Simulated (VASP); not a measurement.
A run of VASP 6.6.1:

Contents of INCAR:

```
  PREC = Accurate
  ENCUT = 600
  EDIFF = 1E-7
  ISMEAR = -1
  SIGMA = 0.05
  LREAL = False
  LASPH = True
  NELM = 80
  ALGO = Normal
  ISIF = 3
  LWAVE = False
  LCHARG = False
  GGA = PS
  IBRION = 2
  NSW = 60
  EDIFFG = -0.02
  PSTRESS = 20
```

File KPOINTS:

```
regular mesh
0
Gamma
  5 5 5
```

File POSCAR:

```
PbAu2
1.0
    0.0000000000      3.9635000000      3.9635000000
    3.9635000000      0.0000000000      3.9635000000
    3.9635000000      3.9635000000      0.0000000000
Pb Au
2 4
Direct
    0.7500000000      0.7500000000      0.7500000000
    0.5000000000      0.5000000000      0.5000000000
    0.1250000000      0.6250000000      0.1250000000
    0.1250000000      0.1250000000      0.6250000000
    0.6250000000      0.1250000000      0.1250000000
    0.1250000000      0.1250000000      0.1250000000
```

Potentials or basis: VASP PAW PBE potentials, release 64 (Pb_d, Au).

Command:

```bash
$ cat potpaw_PBE.64/Pb_d/POTCAR potpaw_PBE.64/Au/POTCAR > POTCAR
$ mpirun -np 1 vasp_std > vasp.out
```

Hardware: 1 thread of Intel(R) Xeon(R) Platinum 8488C (Sapphire Rapids), on a shared host.

Task: How long does it take, and how much memory?

Result: Wall time 3.1 min on 1 thread of Intel(R) Xeon(R) Platinum 8488C (Sapphire Rapids), on a shared host, peak memory 0.35 GiB. Counts: scf iterations 30, k points 10, ion steps 3.
